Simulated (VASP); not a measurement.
# K3Na (Pm-3m) in VASP: further runs

K3Na is run at these levels: PBEsol; tasks: single point.

Everything below comes from runs of VASP 6.6.1. Logs are shortened: lines on timing, memory, paths and dates and some standing lists are left out, and cuts for length are marked.

## Step 1: The cell of the first run

The structure is cubic, space group Pm-3m (No. 221). Conventional cell: a = 6.104 Å, b = 6.104 Å, c = 6.104 Å, α = 90.00°, β = 90.00°, γ = 90.00°. K (site symmetry 4/mmm) has 8 K at 4.32 Å and 4 Na at 4.32 Å within 5.7 Å. Na (site symmetry m-3m) has 12 K at 4.32 Å within 5.7 Å.

## Step 2: Single point, PBEsol

File INCAR:

```
PREC = Accurate
ENCUT = 520
EDIFF = 1E-7
ISMEAR = 1
SIGMA = 0.1
LREAL = F
LASPH = T
NELM = 100
ALGO = Normal
ISIF = 2
LWAVE = F
LCHARG = F
GGA = PS
NBANDS = 25
```

File KPOINTS:

```
Automatic mesh
0
Gamma
  4 4 4
```

File POSCAR:

```
K3Na
1.0
    6.1036172648      0.0000000000      0.0000000000
    0.0000000000      6.1036172648      0.0000000000
    0.0000000000      0.0000000000      6.1036172648
K Na
3 1
Direct
    0.0000000000      0.5000000000      0.5000000000
    0.5000000000      0.0000000000      0.5000000000
    0.5000000000      0.5000000000      0.0000000000
    0.0000000000      0.0000000000      0.0000000000
```

Potentials or basis: VASP PAW PBE potentials, release 64 (K_sv, Na_pv).

Run with:

```bash
cat potpaw_PBE.64/K_sv/POTCAR potpaw_PBE.64/Na_pv/POTCAR > POTCAR
mpirun -np 1 vasp_std > vasp.out
```

OUTCAR:

```text
PREC = Accurate
   ENCUT = 520
   EDIFF = 1E-7
   ISMEAR = 1
   LREAL = F
   LASPH = T
   NELM = 100
   ISIF = 2
   GGA = PS

 ion  position               nearest neighbor table
   1  0.000  0.500  0.500-
   2  0.500  0.000  0.500-
   3  0.500  0.500  0.000-
   4  0.000  0.000  0.000-

  LATTYP: Found a simple cubic cell.
 ALAT       =     6.1036172648

  Lattice vectors:

 A1 = (   6.1036172648,   0.0000000000,   0.0000000000)
 A2 = (   0.0000000000,   6.1036172648,   0.0000000000)
 A3 = (   0.0000000000,   0.0000000000,   6.1036172648)

Analysis of symmetry for initial positions (statically):
=====================================================================
 Subroutine PRICEL returns:
 Original cell was already a primitive cell.

 Routine SETGRP: Setting up the symmetry group for a
 simple cubic supercell.

 Subroutine GETGRP returns: Found 48 space group operations
 (whereof 48 operations were pure point group operations)
 out of a pool of 48 trial point group operations.

The static configuration has the point symmetry O_h .

Analysis of symmetry for dynamics (positions and initial velocities):
=====================================================================
 Subroutine PRICEL returns:
 Original cell was already a primitive cell.

 Routine SETGRP: Setting up the symmetry group for a
 simple cubic supercell.

 Subroutine GETGRP returns: Found 48 space group operations
 (whereof 48 operations were pure point group operations)
 out of a pool of 48 trial point group operations.

The dynamic configuration has the point symmetry O_h .

 Subroutine INISYM returns: Found 48 space group operations
 (whereof 48 operations are pure point group operations),
 and found     1 'primitive' translations

----------------------------------------------------------------------------------------

                                     Primitive cell

  volume of cell :     227.3850

  direct lattice vectors                    reciprocal lattice vectors
     6.103617265  0.000000000  0.000000000     0.163837272  0.000000000  0.000000000
     0.000000000  6.103617265  0.000000000     0.000000000  0.163837272  0.000000000
     0.000000000  0.000000000  6.103617265     0.000000000  0.000000000  0.163837272

  length of vectors
     6.103617265  6.103617265  6.103617265     0.163837272  0.163837272  0.163837272

  position of ions in fractional coordinates (direct lattice)
     0.000000000  0.500000000  0.500000000
[... 66 lines left out ...]
   NELM   =    100;   NELMIN=  2; NELMDL= -5     # of ELM steps
   EDIFF  = 0.1E-06   stopping-criterion for ELM
   LREAL  =      F    real-space projection
   EDIFFG = 0.1E-05   stopping-criterion for IOM
   NSW    =      0    number of steps for IOM
   IBRION =     -1    ionic relax: 0-MD 1-quasi-New 2-CG
   NFREE  =      0    steps in history (QN), initial steepest desc. (CG)
   ISIF   =      2    stress and relaxation
   ISYM   =      2    0-nonsym 1-usesym 2-fastsym
   POTIM  = 0.5000    time-step for ionic-motion
   TEBEG  =    0.0;   TEEND  =   0.0 temperature during run
   PSTRESS=    0.0 pullay stress
   NELECT =      34.0000    total number of electrons
   NUPDOWN=      -1.0000    fix difference up-down
   EMIN   =  10.00;   EMAX   =-10.00  energy-range for DOS
   EFERMI =   0.00;   METHOD = LEGACY
   ISMEAR =     1;   SIGMA  =   0.10  broadening in eV -4-tet -1-fermi 0-gaus
   EFERMI_NEDOS =   21; number of points for ismear=-14 and -15
   IALGO  =     38    algorithm
   IMIX   =      4    mixing-type and parameters
     AMIX     =   0.40;   BMIX     =  1.00
     AMIX_MAG =   1.60;   BMIX_MAG =  1.00
  volume/ion in A,a.u.               =      56.85       383.62
  Fermi-wavevector in a.u.,A,eV,Ry     =   0.868921  1.642023 10.272731  0.755024
  Thomas-Fermi vector in A             =   1.987669
   LORBIT       =      0    0 simple, 1 ext, 2 COOP (PROOUT), +10 PAW based schemes
   GGA     = PS    functional components
   LHFCALC =     F    Hartree Fock is set to
   AEXX    =    0.0000 exact exchange contribution
   IVDW    =     0    specifies the selected vdW correction
   LEPSILON=     F    determine dielectric tensor
   LRPA    =     F    only Hartree local field effects (RPA)
 non-spin polarized calculation
 Methfessel and Paxton  Order N= 1 SIGMA  =   0.10
  energy-cutoff  :      520.00
  volume of cell :      227.39
 maximum number of plane-waves:      6152
 NGX is ok and might be reduce to    48
   NGX = 23   NGY = 23   NGZ = 23

 number of electron      33.9999996 magnetization

 Free energy of the ion-electron system (eV)
  ---------------------------------------------------
  ext. energy  EPLUGINS =         0.00000000
  ---------------------------------------------------
  free energy    TOTEN  =        -4.65792046 eV

  energy without entropy =       -4.65789435  energy(sigma->0) =       -4.65791176

 E-fermi :   0.1684     XC(G=0):  -6.1553

 val. band max:        0.1431966467   @ k =   0.2500   0.2500   0.0000
 cond. band min:       0.1941281095   @ k =   0.5000   0.5000   0.2500
 fundamental gap:      0.0509314628
 Fermi energy:         0.1683642708

 k-point     1 :       0.0000    0.0000    0.0000
  band No.  band energies     occupation
      1     -31.6993      2.00000
      2     -31.6867      2.00000
      3     -31.6867      2.00000
      4     -24.7761      2.00000
      5     -24.7761      2.00000
      6     -24.7761      2.00000
[... 269 lines left out ...]
     24       4.4913      0.00000
     25       4.4914      0.00000

------------------------ aborting loop because EDIFF is reached ----------------------------------------

  FORCE on cell =-STRESS in cart. coord.  units (eV):
  Direction    XX          YY          ZZ          XY          YZ          ZX
  --------------------------------------------------------------------------------------
  -------------------------------------------------------------------------------------
  Total        0.5157535      0.5157535      0.5157535      0.0000000      0.0000000     -0.0000000
  in kB        3.6340496      3.6340496      3.6340496      0.0000000      0.0000000     -0.0000000
  external PRESSURE =       3.6340496 kB  Pullay stress =       0.0000000 kB

 VOLUME and BASIS-vectors are now :
 -----------------------------------------------------------------------------
  energy-cutoff  :      520.00
  volume of cell :      227.39
      direct lattice vectors                 reciprocal lattice vectors
     6.103617265  0.000000000  0.000000000     0.163837272  0.000000000  0.000000000
     0.000000000  6.103617265  0.000000000     0.000000000  0.163837272  0.000000000
     0.000000000  0.000000000  6.103617265     0.000000000  0.000000000  0.163837272

 POSITION                                       TOTAL-FORCE (eV/Angst)
 -----------------------------------------------------------------------------------
      0.00000      3.05181      3.05181         0.000000      0.000000      0.000000
      3.05181      0.00000      3.05181         0.000000      0.000000      0.000000
      3.05181      3.05181      0.00000         0.000000      0.000000      0.000000
      0.00000      0.00000      0.00000         0.000000      0.000000      0.000000
 -----------------------------------------------------------------------------------
    total drift:                                0.000000     -0.000000     -0.000000

  FREE ENERGIE OF THE ION-ELECTRON SYSTEM (eV)
  ---------------------------------------------------
  free  energy   TOTEN  =        -4.6579204621 eV

  energy  without entropy=       -4.6578943496  energy(sigma->0) =       -4.65791176
```

OSZICAR:

```text
N       E                     dE             d eps       ncg     rms          rms(c)
DAV:   1     0.266437882715E+03    0.26644E+03   -0.15152E+04   516   0.114E+03
DAV:   2     0.165296550537E+02   -0.24991E+03   -0.24365E+03   544   0.343E+02
DAV:   3    -0.355795280030E+01   -0.20088E+02   -0.19622E+02   799   0.827E+01
DAV:   4    -0.461869105661E+01   -0.10607E+01   -0.10546E+01   725   0.165E+01
DAV:   5    -0.467721826110E+01   -0.58527E-01   -0.58506E-01   807   0.279E+00    0.426E+00
DAV:   6    -0.466253512738E+01    0.14683E-01   -0.26179E-02   661   0.101E+00    0.283E+00
DAV:   7    -0.465817344798E+01    0.43617E-02   -0.42767E-02   764   0.104E+00    0.264E-01
DAV:   8    -0.465788741601E+01    0.28603E-03   -0.71958E-03   660   0.560E-01    0.803E-02
DAV:   9    -0.465791111969E+01   -0.23704E-04   -0.31730E-04   783   0.980E-02    0.333E-02
DAV:  10    -0.465791957718E+01   -0.84575E-05   -0.20357E-05   637   0.283E-02    0.748E-03
DAV:  11    -0.465792125372E+01   -0.16765E-05   -0.28753E-06   781   0.142E-02    0.506E-03
DAV:  12    -0.465792017451E+01    0.10792E-05   -0.33372E-07   605   0.353E-03    0.126E-03
DAV:  13    -0.465792051806E+01   -0.34355E-06   -0.64016E-08   384   0.221E-03    0.247E-04
DAV:  14    -0.465792046207E+01    0.55993E-07   -0.49747E-09   333   0.600E-04
   1 F= -.46579205E+01 E0= -.46579118E+01  d E =-.261125E-04
```

It took 85 s on 1 thread of Intel Xeon Platinum 8259CL at 2.50GHz (Skylake/Cascade Lake), shared host; peak memory 0.32 GiB.

Results:

```
Free energy            : -4.6579 eV
Pressure               : 0.4 GPa
Band gap on the k mesh : zero (bands 17 and 18 overlap by 0.98 eV)
```

Caveat: the PAW data sets were made with another functional, which shifts forces and pressure a little.

## Step 3: Single point, PBEsol

This run uses another cell than the first one, of 59.43 Å³/atom.

File INCAR:

```
SYSTEM = K3Na
ALGO = Normal ; EDIFF = 1E-6
ENCUT = 520 ; GGA = PS
ISIF = 2 ; ISMEAR = 1
LASPH = .TRUE. ; LCHARG = .FALSE.
LREAL = .FALSE. ; LWAVE = .FALSE.
NBANDS = 25 ; NELM = 100
PREC = Accurate ; SIGMA = 0.1
```

File KPOINTS:

```
k-points
0
G
  4 4 4
  0 0 0
```

File POSCAR:

```
K3Na
1.0
    6.1947294626      0.0000000000      0.0000000000
    0.0000000000      6.1947294626      0.0000000000
    0.0000000000      0.0000000000      6.1947294626
K Na
3 1
Direct
    0.0000000000      0.5000000000      0.5000000000
    0.5000000000      0.0000000000      0.5000000000
    0.5000000000      0.5000000000      0.0000000000
    0.0000000000      0.0000000000      0.0000000000
```

Potentials or basis: VASP PAW PBE potentials, release 64 (K_sv, Na_pv).

Run with:

```bash
cat potpaw_PBE.64/K_sv/POTCAR potpaw_PBE.64/Na_pv/POTCAR > POTCAR
mpirun -np 1 vasp_std > vasp.out
```

Wall time 64 s (1 thread of Intel Xeon Platinum 8259CL at 2.50GHz (Skylake/Cascade Lake), shared host); peak memory 0.31 GiB.

It converged, with:

```
Free energy            : -4.6746 eV
Pressure               : 0.1 GPa
Band gap on the k mesh : zero (bands 17 and 18 overlap by 0.96 eV)
```

Levels at points of the mesh, in eV from the Fermi level:
```tsv
k point	band 13	band 14	band 15	band 16	band 17	band 18	band 19	band 20	band 21	band 22
(0.00, 0.00, 0.00)	-15.39	-15.39	-15.39	-2.45	0.62	1.34	1.34	1.56	1.56	1.56
(0.50, 0.00, 0.00)	-15.41	-15.40	-15.40	-1.43	-1.32	1.36	1.73	1.73	2.00	2.27
(0.50, 0.50, 0.00)	-15.42	-15.40	-15.38	-0.62	-0.35	-0.35	-0.21	2.03	2.42	2.86
(0.50, 0.50, 0.50)	-15.38	-15.38	-15.38	-0.17	0.60	0.60	0.60	0.62	0.62	0.62
```

Caveat: the PAW data sets were made with another functional, which shifts forces and pressure a little.

## Step 4: Single point, PBEsol

This run uses another cell than the first one, of 62.01 Å³/atom.

File INCAR:

```
SYSTEM = K3Na
ALGO     = Normal         ! electronic algorithm
EDIFF    = 1E-7           ! SCF threshold, eV
ENCUT    = 520            ! plane-wave cutoff, eV
GGA      = PS             ! functional
ISIF     = 2              ! what is computed and relaxed
ISMEAR   = 1              ! smearing method
LASPH    = .True.         ! aspherical terms in the spheres
LCHARG   = .False.        ! write CHGCAR
LREAL    = .False.        ! projectors in reciprocal space
LWAVE    = .False.        ! write WAVECAR
NBANDS   = 25             ! bands
NELM     = 100            ! most SCF steps
PREC     = Accurate       ! precision mode
SIGMA    = 0.1            ! smearing width, eV
```

File KPOINTS:

```
k-points
0
Gamma
  4 4 4
  0 0 0
```

File POSCAR:

```
K3Na
1.0
    6.2832375557      0.0000000000      0.0000000000
    0.0000000000      6.2832375557      0.0000000000
    0.0000000000      0.0000000000      6.2832375557
K Na
3 1
Direct
    0.0000000000      0.5000000000      0.5000000000
    0.5000000000      0.0000000000      0.5000000000
    0.5000000000      0.5000000000      0.0000000000
    0.0000000000      0.0000000000      0.0000000000
```

Run with:

```bash
cat potpaw_PBE.64/K_sv/POTCAR potpaw_PBE.64/Na_pv/POTCAR > POTCAR
mpirun -np 1 vasp_std > vasp.out
```

Run time: 98 s. Hardware: 1 thread of Intel Xeon Platinum 8259CL at 2.50GHz (Skylake/Cascade Lake), shared host; peak memory 0.3 GiB.

The run converged. Its results:

```yaml
Free_energy: -4.6779 eV
Pressure: -0.1 GPa
Band_gap_on_the_k_mesh: zero (bands 17 and 18 overlap by 0.98 eV)
```

Levels at points of the mesh, in eV from the Fermi level:
```csv
k point,band 15,band 16,band 17,band 18,band 19,band 20
"(0.00, 0.00, 0.00)",-15.41,-2.38,0.64,1.34,1.34,1.51
"(0.50, 0.00, 0.00)",-15.42,-1.40,-1.28,1.38,1.71,1.71
"(0.50, 0.50, 0.00)",-15.40,-0.61,-0.33,-0.33,-0.21,2.02
"(0.50, 0.50, 0.50)",-15.40,-0.15,0.59,0.59,0.59,0.61
```

Caveat: the PAW data sets were made with another functional, which shifts forces and pressure a little.

## Step 5: Single point, PBEsol

This run uses another cell than the first one, of 64.60 Å³/atom.

File INCAR:

```
  ALGO = Normal
  EDIFF = 1E-6
  ENCUT = 520
  GGA = PS
  ISIF = 2
  ISMEAR = 1
  LASPH = T
  LCHARG = F
  LREAL = F
  LWAVE = F
  NBANDS = 25
  NELM = 60
  PREC = Accurate
  SIGMA = 0.1
```

File KPOINTS:

```
k-points
0
Gamma
  4 4 4
```

File POSCAR:

```
K3Na
1.0
    6.3693200000      0.0000000000      0.0000000000
    0.0000000000      6.3693200000      0.0000000000
    0.0000000000      0.0000000000      6.3693200000
K Na
3 1
Direct
    0.0000000000      0.5000000000      0.5000000000
    0.5000000000      0.0000000000      0.5000000000
    0.5000000000      0.5000000000      0.0000000000
    0.0000000000      0.0000000000      0.0000000000
```

Run with:

```bash
cat potpaw_PBE.64/K_sv/POTCAR potpaw_PBE.64/Na_pv/POTCAR > POTCAR
mpirun -np 1 vasp_std > vasp.out
```

Run time: 78 s. Hardware: 1 thread of Intel Xeon Platinum 8259CL at 2.50GHz (Skylake/Cascade Lake), shared host; peak memory 0.3 GiB.

The run converged. Its results:

```
Free energy            : -4.6702 eV
Pressure               : -0.2 GPa
Band gap on the k mesh : zero (bands 17 and 18 overlap by 0.99 eV)
```

Levels at points of the mesh, in eV from the Fermi level:
```csv
k point,band 13,band 14,band 15,band 16,band 17,band 18,band 19,band 20,band 21,band 22
"(0.00, 0.00, 0.00)",-15.43,-15.43,-15.43,-2.32,0.66,1.34,1.34,1.47,1.47,1.47
"(0.50, 0.00, 0.00)",-15.45,-15.44,-15.44,-1.36,-1.25,1.39,1.69,1.69,1.98,2.18
"(0.50, 0.50, 0.00)",-15.46,-15.44,-15.43,-0.59,-0.32,-0.32,-0.22,2.02,2.37,2.77
"(0.50, 0.50, 0.50)",-15.43,-15.43,-15.43,-0.14,0.58,0.58,0.58,0.60,0.60,0.60
```

Caveat: the PAW data sets were made with another functional, which shifts forces and pressure a little.

## Step 6: Single point, PBEsol

This run uses another cell than the first one, of 67.18 Å³/atom.

File INCAR:

```
SYSTEM = K3Na
PREC = Accurate ; ENCUT = 520
EDIFF = 1E-6 ; ISMEAR = 1
SIGMA = 0.1 ; LREAL = .FALSE.
LASPH = .TRUE. ; NELM = 100
ALGO = Normal ; ISIF = 2
LWAVE = .FALSE. ; LCHARG = .FALSE.
GGA = PS ; NBANDS = 25
```

File KPOINTS:

```
regular mesh
0
G
  4 4 4
  0 0 0
```

File POSCAR:

```
K3Na
1.0
    6.4531364539      0.0000000000      0.0000000000
    0.0000000000      6.4531364539      0.0000000000
    0.0000000000      0.0000000000      6.4531364539
K Na
3 1
Direct
    0.0000000000      0.5000000000      0.5000000000
    0.5000000000      0.0000000000      0.5000000000
    0.5000000000      0.5000000000      0.0000000000
    0.0000000000      0.0000000000      0.0000000000
```

Potentials or basis: VASP PAW PBE potentials, release 64 (K_sv, Na_pv).

Run with:

```bash
cat potpaw_PBE.64/K_sv/POTCAR potpaw_PBE.64/Na_pv/POTCAR > POTCAR
mpirun -np 1 vasp_std > vasp.out
```

Wall time 79 s (1 thread of Intel Xeon Platinum 8259CL at 2.50GHz (Skylake/Cascade Lake), shared host); peak memory 0.3 GiB.

The run converged. Its results:

```yaml
Free_energy: -4.6536 eV
Pressure: -0.3 GPa
Band_gap_on_the_k_mesh: zero (bands 17 and 18 overlap by 0.99 eV)
```

Levels at points of the mesh, in eV from the Fermi level:
| k point | band 13 | band 14 | band 15 | band 16 | band 17 | band 18 | band 19 | band 20 | band 21 | band 22 |
| --- | --- | --- | --- | --- | --- | --- | --- | --- | --- | --- |
| (0.00, 0.00, 0.00) | -15.46 | -15.46 | -15.46 | -2.26 | 0.68 | 1.34 | 1.34 | 1.43 | 1.43 | 1.43 |
| (0.50, 0.00, 0.00) | -15.48 | -15.47 | -15.47 | -1.33 | -1.22 | 1.40 | 1.68 | 1.68 | 1.96 | 2.13 |
| (0.50, 0.50, 0.00) | -15.48 | -15.47 | -15.46 | -0.58 | -0.31 | -0.31 | -0.22 | 2.01 | 2.34 | 2.72 |
| (0.50, 0.50, 0.50) | -15.46 | -15.46 | -15.46 | -0.12 | 0.57 | 0.57 | 0.57 | 0.59 | 0.59 | 0.59 |

Caveat: the PAW data sets were made with another functional, which shifts forces and pressure a little.

## Step 7: The runs side by side

```tsv
cell	gap on the mesh (eV)	pressure (GPa)
a = 6.104 Å, 4 atoms	none	0.4
a = 6.195 Å, 4 atoms	none	0.1
a = 6.283 Å, 4 atoms	none	-0.1
a = 6.369 Å, 4 atoms	none	-0.2
a = 6.453 Å, 4 atoms	none	-0.3
```

Alike in all rows: task single point; level PBEsol; potentials or basis VASP PAW PBE potentials, release 64 (K_sv, Na_pv); no spin polarisation; k mesh 4 × 4 × 4; cutoff (eV) 520; smearing methfessel-paxton 0.1 eV.

Caveats: the PAW data sets were made with another functional, which shifts forces and pressure a little.

Absolute energies hang on the potentials; compare differences alone.

The gap in the log of VASP goes by the Fermi energy; the results here count the filled bands.